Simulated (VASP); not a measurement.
# LiCuOF (P4/mmm) in VASP: settings compared, part 2 of 2

VASP 6.6.1. The steps go on from the part before.

**3. Single point, BLYP**

Input file INCAR:

```
SYSTEM = LiCuOF
PREC     = Accurate       ! precision mode
ENCUT    = 880            ! plane-wave cutoff, eV
EDIFF    = 1E-6           ! SCF threshold, eV
ISMEAR   = -1             ! smearing method
SIGMA    = 0.1            ! smearing width, eV
LREAL    = .False.        ! projectors in reciprocal space
LASPH    = .True.         ! aspherical terms in the spheres
NELM     = 120            ! most SCF steps
ALGO     = Normal         ! electronic algorithm
ISIF     = 2              ! what is computed and relaxed
LWAVE    = .False.        ! write WAVECAR
LCHARG   = .True.         ! write CHGCAR
GGA      = B5             ! functional
ALDAX    = 1.0          
AGGAX    = 1.0          
AGGAC    = 1.0          
ALDAC    = 0.0          
LELF     = .True.         ! ELF
LVHAR    = .True.       
NBANDS   = 26             ! bands
GGA_COMPAT= .False.
```

Input file KPOINTS:

```
regular mesh
0
Gamma
  8 8 4
  0 0 0
```

Input file POSCAR:

```
LiCuOF
1.0
    2.7944980000      0.0000000000      0.0000000000
    0.0000000000      2.7944980000      0.0000000000
    0.0000000000      0.0000000000      4.9883930000
Li Cu O F
1 1 1 1
Direct
    0.5000000000      0.5000000000      0.5000000000
    0.0000000000      0.0000000000      0.0000000000
    0.5000000000      0.5000000000      0.0000000000
    0.0000000000      0.0000000000      0.5000000000
```

Potentials or basis: VASP PAW PBE potentials, release 64 (Li_sv, Cu_sv_GW, O, F).

Launch:

```
$ cat potpaw_PBE.64/Li_sv/POTCAR potpaw_PBE.64/Cu_sv_GW/POTCAR potpaw_PBE.64/O/POTCAR potpaw_PBE.64/F/POTCAR > POTCAR
$ mpirun -np 1 vasp_std > vasp.out
```

OUTCAR:

```text
SYSTEM = LiCuOF
   PREC = Accurate
   ENCUT = 880
   EDIFF = 1E-6
   ISMEAR = -1
   LREAL = .False.
   LASPH = .True.
   NELM = 120
   ISIF = 2
   GGA = B5

 ion  position               nearest neighbor table
   1  0.500  0.500  0.500-   4 1.98   4 1.98   4 1.98   4 1.98
   2  0.000  0.000  0.000-   3 1.98   3 1.98   3 1.98   3 1.98
   3  0.500  0.500  0.000-   2 1.98   2 1.98   2 1.98   2 1.98
   4  0.000  0.000  0.500-   1 1.98   1 1.98   1 1.98   1 1.98

[... 895 lines left out ...]
  FORCE on cell =-STRESS in cart. coord.  units (eV):
  Direction    XX          YY          ZZ          XY          YZ          ZX
  --------------------------------------------------------------------------------------
  -------------------------------------------------------------------------------------
  Total        1.1105370      1.1105370      1.1030451      0.0000000      0.0000000     -0.0000000
  in kB       45.6746613     45.6746613     45.3665321      0.0000000      0.0000000     -0.0000000
  external PRESSURE =      45.5719516 kB  Pullay stress =       0.0000000 kB

 VOLUME and BASIS-vectors are now :
 -----------------------------------------------------------------------------
  energy-cutoff  :      880.00
  volume of cell :       38.96
      direct lattice vectors                 reciprocal lattice vectors
     2.794498000  0.000000000  0.000000000     0.357846025  0.000000000  0.000000000
     0.000000000  2.794498000  0.000000000     0.000000000  0.357846025  0.000000000
     0.000000000  0.000000000  4.988393000     0.000000000  0.000000000  0.200465360

 POSITION                                       TOTAL-FORCE (eV/Angst)
 -----------------------------------------------------------------------------------
      1.39725      1.39725      2.49420         0.000000      0.000000      0.000000
      0.00000      0.00000      0.00000         0.000000      0.000000      0.000000
      1.39725      1.39725      0.00000         0.000000      0.000000      0.000000
      0.00000      0.00000      2.49420         0.000000      0.000000      0.000000
 -----------------------------------------------------------------------------------
    total drift:                                0.000000      0.000000     -0.000000

  FREE ENERGIE OF THE ION-ELECTRON SYSTEM (eV)
  ---------------------------------------------------
  free  energy   TOTEN  =       -18.2510720217 eV

  energy  without entropy=      -18.2003063678  energy(sigma->0) =      -18.22568919
```

OSZICAR:

```text
N       E                     dE             d eps       ncg     rms          rms(c)
DAV:   1     0.489476064873E+03    0.48948E+03   -0.26862E+04  3436   0.407E+03
DAV:   2     0.220479359242E+02   -0.46743E+03   -0.44463E+03  3516   0.971E+02
DAV:   3    -0.195111879553E+02   -0.41559E+02   -0.40638E+02  3844   0.389E+02
DAV:   4    -0.227939025319E+02   -0.32827E+01   -0.32417E+01  4468   0.817E+01
DAV:   5    -0.229632463597E+02   -0.16934E+00   -0.16851E+00  3328   0.903E+00    0.144E+01
DAV:   6    -0.209315604129E+02    0.20317E+01   -0.32195E+01  3760   0.250E+02    0.128E+01
DAV:   7    -0.183280008419E+02    0.26036E+01   -0.11403E+01  3512   0.275E+02    0.309E+00
DAV:   8    -0.182803394595E+02    0.47661E-01   -0.67727E-01  3888   0.185E+01    0.155E+00
DAV:   9    -0.182536779290E+02    0.26662E-01   -0.65756E-02  3998   0.157E+01    0.556E-01
DAV:  10    -0.182510225786E+02    0.26554E-02   -0.16221E-02  3920   0.666E+00    0.115E-01
DAV:  11    -0.182510873322E+02   -0.64754E-04   -0.88842E-04  3712   0.111E+00    0.464E-02
DAV:  12    -0.182510737650E+02    0.13567E-04   -0.14579E-04  4040   0.736E-01    0.220E-02
DAV:  13    -0.182510716265E+02    0.21385E-05   -0.25923E-05  3784   0.318E-01    0.501E-03
DAV:  14    -0.182510720217E+02   -0.39524E-06   -0.40690E-06  3368   0.543E-02
   1 F= -.18251072E+02 E0= -.18225689E+02  d E =-.507657E-01
```

It took 82 s on 1 thread of AMD EPYC 9R45 (Zen 5), shared host; peak memory 0.24 GiB.

Results:

* Free energy: -18.2511 eV
* Pressure: 4.6 GPa
* Band gap on the k mesh: zero (an odd number of electrons rules out a gap without spin polarisation)

Caveat: the cell stands under pressure; the PAW data sets were made with another functional, which shifts forces and pressure a little; an odd number of electrons without spin polarisation forces a metal; a magnetic or distorted state may lie lower; semilocal functionals often make such compounds metallic where correlation or magnetic order opens a gap, which also shifts bond lengths. With open d or f shells a metallic result of BLYP can be an artefact of self-interaction; +U or a hybrid may open a gap.

**4. Single point, r2SCAN**

POSCAR is that of step 3.

Input file INCAR.step1:

```
SYSTEM = LiCuOF
PREC = Accurate ; ENCUT = 970
ISMEAR = -1 ; SIGMA = 0.1
LREAL = .FALSE. ; LASPH = .TRUE.
NELM = 120 ; NBANDS = 26
GGA = PE ; ALGO = Normal
EDIFF = 1E-5 ; LWAVE = .TRUE.
LCHARG = .FALSE. ; GGA_COMPAT = .FALSE.
```

Input file INCAR.step2:

```
SYSTEM = LiCuOF
PREC = Accurate ; ENCUT = 970
EDIFF = 1E-6 ; ISMEAR = -1
SIGMA = 0.1 ; LREAL = .FALSE.
LASPH = .TRUE. ; NELM = 120
ALGO = Normal ; ISIF = 2
LWAVE = .FALSE. ; LCHARG = .FALSE.
METAGGA = R2SCAN ; LMIXTAU = .TRUE.
NBANDS = 26 ; ISTART = 1
GGA_COMPAT = .FALSE.
```

Input file KPOINTS:

```
regular mesh
0
G
  8 8 4
  0 0 0
```

Potentials or basis: VASP PAW PBE potentials, release 64 (Li_sv, Cu_sv_GW, O, F).

Launch:

```
$ cat potpaw_PBE.64/Li_sv/POTCAR potpaw_PBE.64/Cu_sv_GW/POTCAR potpaw_PBE.64/O/POTCAR potpaw_PBE.64/F/POTCAR > POTCAR
$ cp INCAR.step1 INCAR
$ mpirun -np 1 vasp_std > vasp.out
$ cp INCAR.step2 INCAR
$ mpirun -np 1 vasp_std > vasp.out
```

OUTCAR:

```text
SYSTEM = LiCuOF
   PREC = Accurate
   ENCUT = 970
   EDIFF = 1E-6
   ISMEAR = -1
   LREAL = .FALSE.
   LASPH = .TRUE.
   NELM = 120
   ISIF = 2
   METAGGA = R2SCAN
   ISTART = 1

 ion  position               nearest neighbor table
   1  0.500  0.500  0.500-   4 1.98   4 1.98   4 1.98   4 1.98
   2  0.000  0.000  0.000-   3 1.98   3 1.98   3 1.98   3 1.98
   3  0.500  0.500  0.000-   2 1.98   2 1.98   2 1.98   2 1.98
   4  0.000  0.000  0.500-   1 1.98   1 1.98   1 1.98   1 1.98

  LATTYP: Found a simple tetragonal cell.
 ALAT       =     2.7944980000
 C/A-ratio  =     1.7850766041

  Lattice vectors:

 A1 = (   2.7944980000,   0.0000000000,   0.0000000000)
 A2 = (   0.0000000000,   2.7944980000,   0.0000000000)
 A3 = (   0.0000000000,   0.0000000000,   4.9883930000)

Analysis of symmetry for initial positions (statically):
=====================================================================
 Subroutine PRICEL returns:
 Original cell was already a primitive cell.

 Routine SETGRP: Setting up the symmetry group for a
 simple tetragonal supercell.

 Subroutine GETGRP returns: Found 16 space group operations
 (whereof 16 operations were pure point group operations)
 out of a pool of 16 trial point group operations.

The static configuration has the point symmetry D_4h.

Analysis of symmetry for dynamics (positions and initial velocities):
=====================================================================
 Subroutine PRICEL returns:
 Original cell was already a primitive cell.

 Routine SETGRP: Setting up the symmetry group for a
 simple tetragonal supercell.

 Subroutine GETGRP returns: Found 16 space group operations
 (whereof 16 operations were pure point group operations)
[... 118 lines left out ...]
   NUPDOWN=      -1.0000    fix difference up-down
   EMIN   =  10.00;   EMAX   =-10.00  energy-range for DOS
   EFERMI =   0.00;   METHOD = LEGACY
   ISMEAR =    -1;   SIGMA  =   0.10  broadening in eV -4-tet -1-fermi 0-gaus
   EFERMI_NEDOS =   21; number of points for ismear=-14 and -15
   IALGO  =     38    algorithm
   IMIX   =      4    mixing-type and parameters
     AMIX     =   0.40;   BMIX     =  1.00
     AMIX_MAG =   1.60;   BMIX_MAG =  1.00
  volume/ion in A,a.u.               =       9.74        65.72
  Fermi-wavevector in a.u.,A,eV,Ry     =   1.579701  2.985201 33.952709  2.495454
  Thomas-Fermi vector in A             =   2.680040
   LORBIT       =      0    0 simple, 1 ext, 2 COOP (PROOUT), +10 PAW based schemes
   METAGGA = R2SCAN    functional components
   LHFCALC =     F    Hartree Fock is set to
   AEXX    =    0.0000 exact exchange contribution
   IVDW    =     0    specifies the selected vdW correction
   LEPSILON=     F    determine dielectric tensor
   LRPA    =     F    only Hartree local field effects (RPA)
 non-spin polarized calculation
  energy-cutoff  :      970.00
  volume of cell :       38.96
 maximum number of plane-waves:      2696
   NGX = 15   NGY = 15   NGZ = 25

 number of electron      35.0000004 magnetization

 Free energy of the ion-electron system (eV)
  ---------------------------------------------------
  ext. energy  EPLUGINS =         0.00000000
  ---------------------------------------------------
  free energy    TOTEN  =       -29.81583402 eV

  energy without entropy =      -29.76902265  energy(sigma->0) =      -29.79242834

 E-fermi :   3.0763     XC(G=0): -11.5023

 val. band max:        3.0620546898   @ k =   0.2500   0.1250   0.2500
 cond. band min:       3.0838282979   @ k =   0.3750   0.2500   0.5000
 fundamental gap:      0.0217736081
 Fermi energy:         3.0763498627

 k-point     1 :       0.0000    0.0000    0.0000
  band No.  band energies     occupation
      1    -112.8506      2.00000
      2     -68.8991      2.00000
      3     -68.8991      2.00000
      4     -68.2709      2.00000
      5     -42.6003      2.00000
      6     -21.1131      2.00000
[... 685 lines left out ...]
     25      20.1235      0.00000
     26      20.1398      0.00000

 [... further k-points ...]

------------------------ aborting loop because EDIFF is reached ----------------------------------------

  FORCE on cell =-STRESS in cart. coord.  units (eV):
  Direction    XX          YY          ZZ          XY          YZ          ZX
  --------------------------------------------------------------------------------------
  -------------------------------------------------------------------------------------
  Total       -1.5409491     -1.5409491     -0.5514691      0.0000000      0.0000000     -0.0000000
  in kB      -63.3768443    -63.3768443    -22.6810683      0.0000000      0.0000000     -0.0000000
  external PRESSURE =     -49.8115856 kB  Pullay stress =       0.0000000 kB

 VOLUME and BASIS-vectors are now :
 -----------------------------------------------------------------------------
  energy-cutoff  :      970.00
  volume of cell :       38.96
      direct lattice vectors                 reciprocal lattice vectors
     2.794498000  0.000000000  0.000000000     0.357846025  0.000000000  0.000000000
     0.000000000  2.794498000  0.000000000     0.000000000  0.357846025  0.000000000
     0.000000000  0.000000000  4.988393000     0.000000000  0.000000000  0.200465360

 POSITION                                       TOTAL-FORCE (eV/Angst)
 -----------------------------------------------------------------------------------
      1.39725      1.39725      2.49420         0.000000      0.000000      0.000000
      0.00000      0.00000      0.00000         0.000000      0.000000      0.000000
      1.39725      1.39725      0.00000         0.000000      0.000000      0.000000
      0.00000      0.00000      2.49420         0.000000      0.000000      0.000000
 -----------------------------------------------------------------------------------
    total drift:                               -0.000000      0.000000     -0.000000

  FREE ENERGIE OF THE ION-ELECTRON SYSTEM (eV)
  ---------------------------------------------------
  free  energy   TOTEN  =       -29.8158340241 eV

  energy  without entropy=      -29.7690226501  energy(sigma->0) =      -29.79242834
```

OUTCAR.step1:

```text
SYSTEM = LiCuOF
   PREC = Accurate
   ENCUT = 970
   ISMEAR = -1
   LREAL = .FALSE.
   LASPH = .TRUE.
[... 924 lines left out ...]
      0.00000      0.00000      0.00000         0.000000      0.000000      0.000000
      1.39725      1.39725      0.00000         0.000000      0.000000      0.000000
      0.00000      0.00000      2.49420         0.000000      0.000000      0.000000
 -----------------------------------------------------------------------------------
    total drift:                               -0.000000      0.000000     -0.000000

  FREE ENERGIE OF THE ION-ELECTRON SYSTEM (eV)
  ---------------------------------------------------
  free  energy   TOTEN  =       -19.1096354174 eV

  energy  without entropy=      -19.0567073481  energy(sigma->0) =      -19.08317138
```

OSZICAR.step1:

```text
N       E                     dE             d eps       ncg     rms          rms(c)
DAV:   1     0.524338226778E+03    0.52434E+03   -0.28500E+04  3408   0.442E+03
DAV:   2     0.264628241499E+02   -0.49788E+03   -0.47289E+03  3492   0.100E+03
DAV:   3    -0.197257416339E+02   -0.46189E+02   -0.45235E+02  3790   0.417E+02
DAV:   4    -0.232654351989E+02   -0.35397E+01   -0.34954E+01  4534   0.871E+01
DAV:   5    -0.234417812710E+02   -0.17635E+00   -0.17574E+00  3222   0.967E+00    0.139E+01
DAV:   6    -0.218226223329E+02    0.16192E+01   -0.31270E+01  3704   0.254E+02    0.129E+01
DAV:   7    -0.191682553525E+02    0.26544E+01   -0.11228E+01  3496   0.277E+02    0.309E+00
DAV:   8    -0.191302513365E+02    0.38004E-01   -0.68015E-01  3768   0.160E+01    0.155E+00
DAV:   9    -0.191103660075E+02    0.19885E-01   -0.61648E-02  4072   0.148E+01    0.522E-01
DAV:  10    -0.191093782730E+02    0.98773E-03   -0.13148E-02  3864   0.537E+00    0.130E-01
DAV:  11    -0.191096101121E+02   -0.23184E-03   -0.77769E-04  3760   0.737E-01    0.339E-02
DAV:  12    -0.191096341582E+02   -0.24046E-04   -0.97286E-05  3768   0.379E-01    0.184E-02
DAV:  13    -0.191096354174E+02   -0.12593E-05   -0.11822E-05  2192   0.255E-01
   1 F= -.19109635E+02 E0= -.19083171E+02  d E =-.529281E-01
```

It took 4.9 min on 1 thread of Intel Xeon Platinum 8488C (Sapphire Rapids), shared host; peak memory 0.31 GiB.

Results:

```
Free energy            : -29.8158 eV
Pressure               : -5.0 GPa
Band gap on the k mesh : zero (an odd number of electrons rules out a gap without spin polarisation)
```

Caveat: the cell stands under tension; the PAW data sets were made with another functional, which shifts forces and pressure a little; an odd number of electrons without spin polarisation forces a metal; a magnetic or distorted state may lie lower; semilocal functionals often make such compounds metallic where correlation or magnetic order opens a gap, which also shifts bond lengths.

**5. Summary**

| level | cutoff (eV) | gap on the mesh (eV) | pressure (GPa) |
| --- | --- | --- | --- |
| PBEsol | 880 | none | -4.7 |
| BLYP | 880 | none | 4.6 |
| r2SCAN | 970 | none | -5.0 |

Alike in all rows: task single point; potentials or basis VASP PAW PBE potentials, release 64 (Li_sv, Cu_sv_GW, O, F); no spin polarisation; cell as given; k mesh 8 × 8 × 4; smearing fermi-dirac 0.1 eV.

The pressure there spans -5.0 GPa (r2SCAN) to 4.6 GPa (BLYP); a positive pressure means that this level wants a larger cell, a negative one a smaller.

Caveats: the PAW data sets were made with another functional, which shifts forces and pressure a little; an odd number of electrons without spin polarisation forces a metal; a magnetic or distorted state may lie lower; semilocal functionals often make such compounds metallic where correlation or magnetic order opens a gap, which also shifts bond lengths; the cell stands under tension (at least some runs); the cell stands under pressure (at least some runs).

Absolute energies hang on the potentials; compare differences alone.

The gap in the log of VASP goes by the Fermi energy; the results here count the filled bands.